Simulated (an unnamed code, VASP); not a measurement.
# Cross-check of AcBr3 between VASP and the unnamed code, part 2 of 3

One calculation is typed for both programs; each brings its own data sets. How far apart do they land? The cell is taken from a series of runs on this material, whose earlier steps may have relaxed, scaled, displaced or heated it; both programs get it as it stands.

VASP 6.6.1 and the unnamed code.

So far: The structure; the unnamed code: zone-centre phonons, PBEsol.

**3. VASP: zone-centre phonons, PBEsol**

Level of this step: PBEsol; plane waves and PAW (Ac, Br) (VASP).

The same cell, functional, mesh and smearing now go to VASP, with its own data sets.

Lines of VASP's logs that name or quote its potential files are left out.

The input, INCAR:

```
SYSTEM = AcBr3
PREC = Accurate
ENCUT = 500
EDIFF = 1E-08
NELM = 200
ISMEAR = -1
SIGMA = 0.026
LREAL = .FALSE.
ALGO = Normal
GGA = PS
NELECT = 64.32
NBANDS = 40
LASPH = .TRUE.
LORBIT = 11
LWAVE = .FALSE.
LCHARG = .FALSE.
ISIF = 2
IBRION = 8
GGA_COMPAT = .FALSE.
LMAXMIX = 6
KPAR = 2
```

The input, POSCAR:

```
AcBr3
1.0
    8.0699999951      0.0000000000      0.0000000000
   -4.0349999975      6.9888250043      0.0000000000
    0.0000000000      0.0000000000      4.6900000000
Ac Br
2 6
Direct
    0.3333333333      0.6666666667      0.2500000000
    0.6666666667      0.3333333333      0.7500000000
    0.3868378460      0.3010796693      0.2500000000
    0.0857581767      0.3868378460      0.7500000000
    0.6989203307      0.0857581767      0.2500000000
    0.6131621540      0.6989203307      0.7500000000
    0.9142418233      0.6131621540      0.2500000000
    0.3010796693      0.9142418233      0.7500000000
```

The input, KPOINTS:

```
Automatic mesh
0
Gamma
6 6 8
0 0 0
```

Potentials, in the order of the species: Ac and Br (PBE family, release 64).

Launch:

```bash
mpirun -np 2 vasp_std
```

The program printed:

```text
[banner, memory and clock lines left out]
running    2 mpi-ranks, on    1 nodes
 distrk:  each k-point on    1 cores,    2 groups
 distr:  one band on    1 cores,    1 groups

 POSCAR found type information on POSCAR AcBr
 POSCAR found :  2 types and       8 ions
|                                                                             |
|               ----> ADVICE to this user running VASP <----                  |
|                                                                             |
|     You enforced a specific xc type in the INCAR file but a different       |
|     [... a line on the potential file left out ...]
|     I HOPE YOU KNOW WHAT YOU ARE DOING!                                     |
|                                                                             |

 LDA part: xc-table for (Slater+PW92), standard interpolation
 POSCAR, INCAR and KPOINTS ok, starting setup
 FFT: planning ... GRIDC
 FFT: planning ... GRID_SOFT
 FFT: planning ... GRID
 WAVECAR not read
 entering main loop
       N       E                     dE             d eps       ncg     rms          rms(c)
DAV:   1     0.718760101783E+03    0.71876E+03   -0.24345E+04  3200   0.136E+03
DAV:   2     0.794353983132E+02   -0.63932E+03   -0.62846E+03  4296   0.346E+02
DAV:   3    -0.298451768759E+02   -0.10928E+03   -0.10682E+03  5000   0.136E+02
DAV:   4    -0.352064493914E+02   -0.53613E+01   -0.53080E+01  4592   0.359E+01
DAV:   5    -0.355542778270E+02   -0.34783E+00   -0.34722E+00  5760   0.743E+00BRMIX: very serious problems
 the old and the new charge density differ
 old charge density:    64.00000 new   64.32000
BRMIX: very serious problems
 the old and the new charge density differ
 old charge density:    64.00000 new   64.32000
    0.200E+01
DAV:   6    -0.351325342386E+02    0.42174E+00   -0.94088E-01  4088   0.385E+00    0.127E+01
DAV:   7    -0.351398518225E+02   -0.73176E-02   -0.97981E-01  4728   0.414E+00    0.116E+00
DAV:   8    -0.351196847053E+02    0.20167E-01   -0.20301E-01  3872   0.220E+00    0.456E-01
DAV:   9    -0.351217840783E+02   -0.20994E-02   -0.23855E-02  4600   0.763E-01    0.186E-01
DAV:  10    -0.351220637426E+02   -0.27966E-03   -0.90762E-04  5128   0.153E-01    0.713E-02
DAV:  11    -0.351223489258E+02   -0.28518E-03   -0.32347E-04  4336   0.827E-02    0.281E-02
DAV:  12    -0.351223874862E+02   -0.38560E-04   -0.70159E-05  5072   0.344E-02    0.278E-02
DAV:  13    -0.351224101193E+02   -0.22633E-04   -0.44185E-05  4288   0.329E-02    0.309E-03
DAV:  14    -0.351224124569E+02   -0.23376E-05   -0.57951E-06  4352   0.129E-02    0.460E-03
DAV:  15    -0.351224130510E+02   -0.59413E-06   -0.15733E-06  4872   0.669E-03    0.135E-03
DAV:  16    -0.351224132322E+02   -0.18117E-06   -0.39154E-07  4112   0.271E-03    0.860E-04
DAV:  17    -0.351224132526E+02   -0.20383E-07   -0.41664E-08  3488   0.102E-03    0.754E-04
DAV:  18    -0.351224132084E+02    0.44206E-07   -0.36047E-08  3368   0.117E-03    0.138E-04
DAV:  19    -0.351224132107E+02   -0.23738E-08   -0.14798E-08  2560   0.640E-04
   1 F= -.35122413E+02 E0= -.35119386E+02  d E =-.605376E-02
 Linear response reoptimize wavefunctions to high precision
DAV:   1    -0.351224132213E+02   -0.10528E-07   -0.30971E-09  2552   0.504E-04
DAV:   2    -0.351224132214E+02   -0.13642E-09   -0.13008E-09  2560   0.260E-04
DAV:   3    -0.351224132215E+02   -0.52751E-10   -0.71354E-10  2560   0.211E-04
 Linear response DOF=           5
 Linear response progress:
  Degree of freedom:   1/  5
       N       E                     dE             d eps       ncg     rms          rms(c)
RMM:   1    -0.207411832742E+00   -0.20741E+00    0.50841E-01 16564   0.250E+00
RMM:   2    -0.211659677305E+00   -0.42478E-02   -0.30227E-02 15435   0.614E-01    0.174E-01
RMM:   3    -0.213410872318E+00   -0.17512E-02   -0.77583E-03 19073   0.223E-01    0.115E-01
RMM:   4    -0.214422846126E+00   -0.10120E-02   -0.81468E-04 19910   0.960E-02    0.265E-02
RMM:   5    -0.214644848283E+00   -0.22200E-03   -0.19612E-04 21263   0.367E-02    0.928E-03
RMM:   6    -0.214746303131E+00   -0.10145E-03   -0.35072E-05 21773   0.160E-02    0.329E-03
RMM:   7    -0.214780294526E+00   -0.33991E-04   -0.99049E-06 22183   0.717E-03    0.132E-03
RMM:   8    -0.214793495559E+00   -0.13201E-04   -0.49127E-06 22416   0.374E-03    0.611E-04
RMM:   9    -0.214797993471E+00   -0.44979E-05   -0.57546E-06 22529   0.201E-03    0.455E-04
RMM:  10    -0.214803076256E+00   -0.50828E-05   -0.72698E-06 21539   0.135E-03    0.148E-04
RMM:  11    -0.214801064842E+00    0.20114E-05   -0.46291E-06 21954   0.847E-04    0.148E-04
RMM:  12    -0.214801553190E+00   -0.48835E-06   -0.29895E-06 21797   0.598E-04    0.107E-04
RMM:  13    -0.214801748870E+00   -0.19568E-06   -0.18233E-06 21980   0.437E-04    0.105E-04
RMM:  14    -0.214802002250E+00   -0.25338E-06   -0.12101E-06 20957   0.347E-04    0.769E-05
RMM:  15    -0.214802603377E+00   -0.60113E-06   -0.75407E-07 20394   0.298E-04    0.278E-05
RMM:  16    -0.214802498249E+00    0.10513E-06   -0.42726E-07 20569   0.247E-04    0.281E-05
RMM:  17    -0.214802536889E+00   -0.38640E-07   -0.33486E-07 21318   0.213E-04    0.274E-05
RMM:  18    -0.214802616428E+00   -0.79539E-07   -0.31760E-07 20623   0.192E-04    0.177E-05
RMM:  19    -0.214802668084E+00   -0.51656E-07   -0.16748E-07 20837   0.176E-04    0.103E-05
[...]
RMM:  13    -0.194517052956E+00   -0.55486E-06   -0.10194E-06 12226   0.468E-04    0.400E-05
RMM:  14    -0.194516873960E+00    0.17900E-06   -0.44211E-07 11836   0.383E-04    0.468E-05
RMM:  15    -0.194517085023E+00   -0.21106E-06   -0.18806E-07 11944   0.324E-04    0.119E-05
RMM:  16    -0.194517012844E+00    0.72179E-07   -0.66471E-07 11955   0.282E-04    0.225E-05
RMM:  17    -0.194517034171E+00   -0.21327E-07   -0.28305E-07 11980   0.251E-04    0.300E-05
RMM:  18    -0.194516946785E+00    0.87386E-07   -0.55510E-07 11762   0.230E-04    0.667E-05
RMM:  19    -0.194516957814E+00   -0.11029E-07   -0.50070E-07 11896   0.211E-04    0.762E-05
RMM:  20    -0.194516959872E+00   -0.20586E-08   -0.44299E-07 11818   0.197E-04    0.844E-05
RMM:  21    -0.194516963033E+00   -0.31606E-08   -0.41956E-07 11773   0.185E-04    0.912E-05
RMM:  22    -0.194517049844E+00   -0.86811E-07   -0.45473E-07 11686   0.176E-04    0.774E-05
 first order change of Fermi-energy   0.69896E-04
 force on displaced ion       1 direction 3 :   0.000  -0.000  -4.606
 Linear response progress:
  Degree of freedom:   3/  5
       N       E                     dE             d eps       ncg     rms          rms(c)
RMM:   1    -0.156203865359E+00   -0.15620E+00    0.48664E-02 18697   0.133E+00
RMM:   2    -0.153240047809E+00    0.29638E-02   -0.59537E-03 13366   0.299E-01    0.152E-01
RMM:   3    -0.153618792467E+00   -0.37874E-03   -0.10242E-03 17294   0.914E-02    0.900E-02
RMM:   4    -0.154037835066E+00   -0.41904E-03   -0.41626E-04 17715   0.514E-02    0.131E-02
RMM:   5    -0.153958842292E+00    0.78993E-04   -0.12866E-04 19912   0.203E-02    0.105E-02
RMM:   6    -0.153965655997E+00   -0.68137E-05   -0.64411E-05 22008   0.932E-03    0.388E-03
RMM:   7    -0.153971768499E+00   -0.61125E-05   -0.38317E-05 21590   0.363E-03    0.171E-03
RMM:   8    -0.153973632548E+00   -0.18640E-05   -0.25116E-05 22288   0.181E-03    0.691E-04
RMM:   9    -0.153976544382E+00   -0.29118E-05   -0.15283E-05 21434   0.977E-04    0.241E-04
RMM:  10    -0.153975664058E+00    0.88032E-06   -0.86184E-06 22771   0.548E-04    0.157E-04
RMM:  11    -0.153975438314E+00    0.22574E-06   -0.45877E-06 22011   0.329E-04    0.858E-05
RMM:  12    -0.153975387869E+00    0.50445E-07   -0.25235E-06 20963   0.246E-04    0.303E-05
RMM:  13    -0.153975180547E+00    0.20732E-06   -0.17271E-06 22226   0.190E-04    0.582E-05
RMM:  14    -0.153975182603E+00   -0.20558E-08   -0.10443E-06 21181   0.160E-04    0.479E-05
RMM:  15    -0.153975098070E+00    0.84533E-07   -0.62550E-07 20936   0.150E-04    0.951E-05
RMM:  16    -0.153975181663E+00   -0.83593E-07   -0.49807E-07 19855   0.148E-04    0.616E-05
RMM:  17    -0.153975215034E+00   -0.33371E-07   -0.31283E-07 20401   0.139E-04    0.457E-05
RMM:  18    -0.153975207441E+00    0.75934E-08   -0.21570E-07 21578   0.130E-04    0.455E-05
RMM:  19    -0.153975205272E+00    0.21691E-08   -0.81531E-08 20668   0.128E-04    0.439E-05
 first order change of Fermi-energy   0.11521E+00
 force on displaced ion       3 direction 1 :  -3.515   0.500   0.000
 Linear response progress:
  Degree of freedom:   4/  5
       N       E                     dE             d eps       ncg     rms          rms(c)
RMM:   1    -0.155823746560E+00   -0.15582E+00    0.44375E-02 18171   0.131E+00
RMM:   2    -0.153024804504E+00    0.27989E-02   -0.55738E-03 12730   0.282E-01    0.958E-02
RMM:   3    -0.153361663253E+00   -0.33686E-03   -0.93497E-04 16652   0.856E-02    0.610E-02
RMM:   4    -0.153721716345E+00   -0.36005E-03   -0.24332E-04 17375   0.433E-02    0.101E-02
RMM:   5    -0.153665714404E+00    0.56002E-04   -0.44940E-05 19617   0.152E-02    0.750E-03
RMM:   6    -0.153662327680E+00    0.33867E-05   -0.11168E-05 21283   0.688E-03    0.283E-03
RMM:   7    -0.153665888349E+00   -0.35607E-05   -0.31410E-06 21443   0.284E-03    0.106E-03
RMM:   8    -0.153665732442E+00    0.15591E-06   -0.22013E-06 22092   0.134E-03    0.423E-04
RMM:   9    -0.153668364059E+00   -0.26316E-05   -0.11054E-06 20865   0.751E-04    0.118E-04
RMM:  10    -0.153667900999E+00    0.46306E-06   -0.67247E-07 22581   0.406E-04    0.597E-05
RMM:  11    -0.153668054682E+00   -0.15368E-06   -0.43180E-07 21579   0.245E-04    0.290E-05
RMM:  12    -0.153667992736E+00    0.61946E-07   -0.37819E-08 22156   0.182E-04    0.188E-05
RMM:  13    -0.153667972905E+00    0.19831E-07   -0.16905E-07 21937   0.150E-04    0.129E-05
RMM:  14    -0.153668006950E+00   -0.34045E-07   -0.42562E-08 21514   0.135E-04    0.730E-06
RMM:  15    -0.153667990815E+00    0.16135E-07   -0.54438E-08 21641   0.128E-04    0.661E-06
RMM:  16    -0.153667991022E+00   -0.20702E-09   -0.29874E-08 21217   0.123E-04    0.368E-06
 first order change of Fermi-energy   0.41998E-01
 force on displaced ion       3 direction 2 :   0.505  -2.836   0.000
 Linear response progress:
  Degree of freedom:   5/  5
       N       E                     dE             d eps       ncg     rms          rms(c)
RMM:   1    -0.147102154748E+00   -0.14710E+00    0.52029E-02 27255   0.133E+00
RMM:   2    -0.144567661655E+00    0.25345E-02   -0.58010E-03 19596   0.298E-01    0.120E-01
RMM:   3    -0.144980811174E+00   -0.41315E-03   -0.93248E-04 25042   0.894E-02    0.775E-02
RMM:   4    -0.145494671811E+00   -0.51386E-03   -0.25153E-04 24373   0.508E-02    0.129E-02
RMM:   5    -0.145376228655E+00    0.11844E-03   -0.87156E-05 28109   0.210E-02    0.800E-03
RMM:   6    -0.145357311000E+00    0.18918E-04   -0.14600E-05 30265   0.891E-03    0.284E-03
RMM:   7    -0.145370545473E+00   -0.13234E-04   -0.29601E-06 32003   0.364E-03    0.164E-03
RMM:   8    -0.145372216608E+00   -0.16711E-05   -0.35197E-07 31640   0.153E-03    0.793E-04
RMM:   9    -0.145377947666E+00   -0.57311E-05   -0.39892E-07 29864   0.978E-04    0.262E-04
RMM:  10    -0.145376590066E+00    0.13576E-05   -0.99165E-08 32373   0.508E-04    0.179E-04
RMM:  11    -0.145376553048E+00    0.37019E-07   -0.39449E-07 32116   0.269E-04    0.550E-05
RMM:  12    -0.145376516189E+00    0.36859E-07    0.17759E-08 32434   0.183E-04    0.183E-05
RMM:  13    -0.145376582819E+00   -0.66631E-07   -0.12618E-07 31977   0.146E-04    0.196E-05
RMM:  14    -0.145376627933E+00   -0.45114E-07    0.51152E-08 31833   0.129E-04    0.902E-06
RMM:  15    -0.145376644203E+00   -0.16270E-07   -0.62039E-08 31574   0.122E-04    0.249E-06
RMM:  16    -0.145376643683E+00    0.52051E-09    0.63568E-09 30949   0.118E-04    0.239E-06
 first order change of Fermi-energy   0.22371E-04
 force on displaced ion       3 direction 3 :   0.003  -0.000  -3.193
 Linear response finished
```

Hardware: 2 MPI ranks of Intel Xeon Platinum 8488C (Sapphire Rapids), shared host.

(Part 2 of 3 ends here.)

[Lines on the potential files, build, host, timing and source positions are cut from VASP's logs without a mark.]

[Logs are printed without paths, hosts, clocks, repeated set-up lines and the standing remarks that a program may print on its own settings, such as how far it seeks lower states.]

[Hosts, paths, dates, database ids (printed as entryN), source tags and the programs' standing remarks are cut or masked in the printed files.]

[VASP runs that did not converge can be left out without a line of their own.]
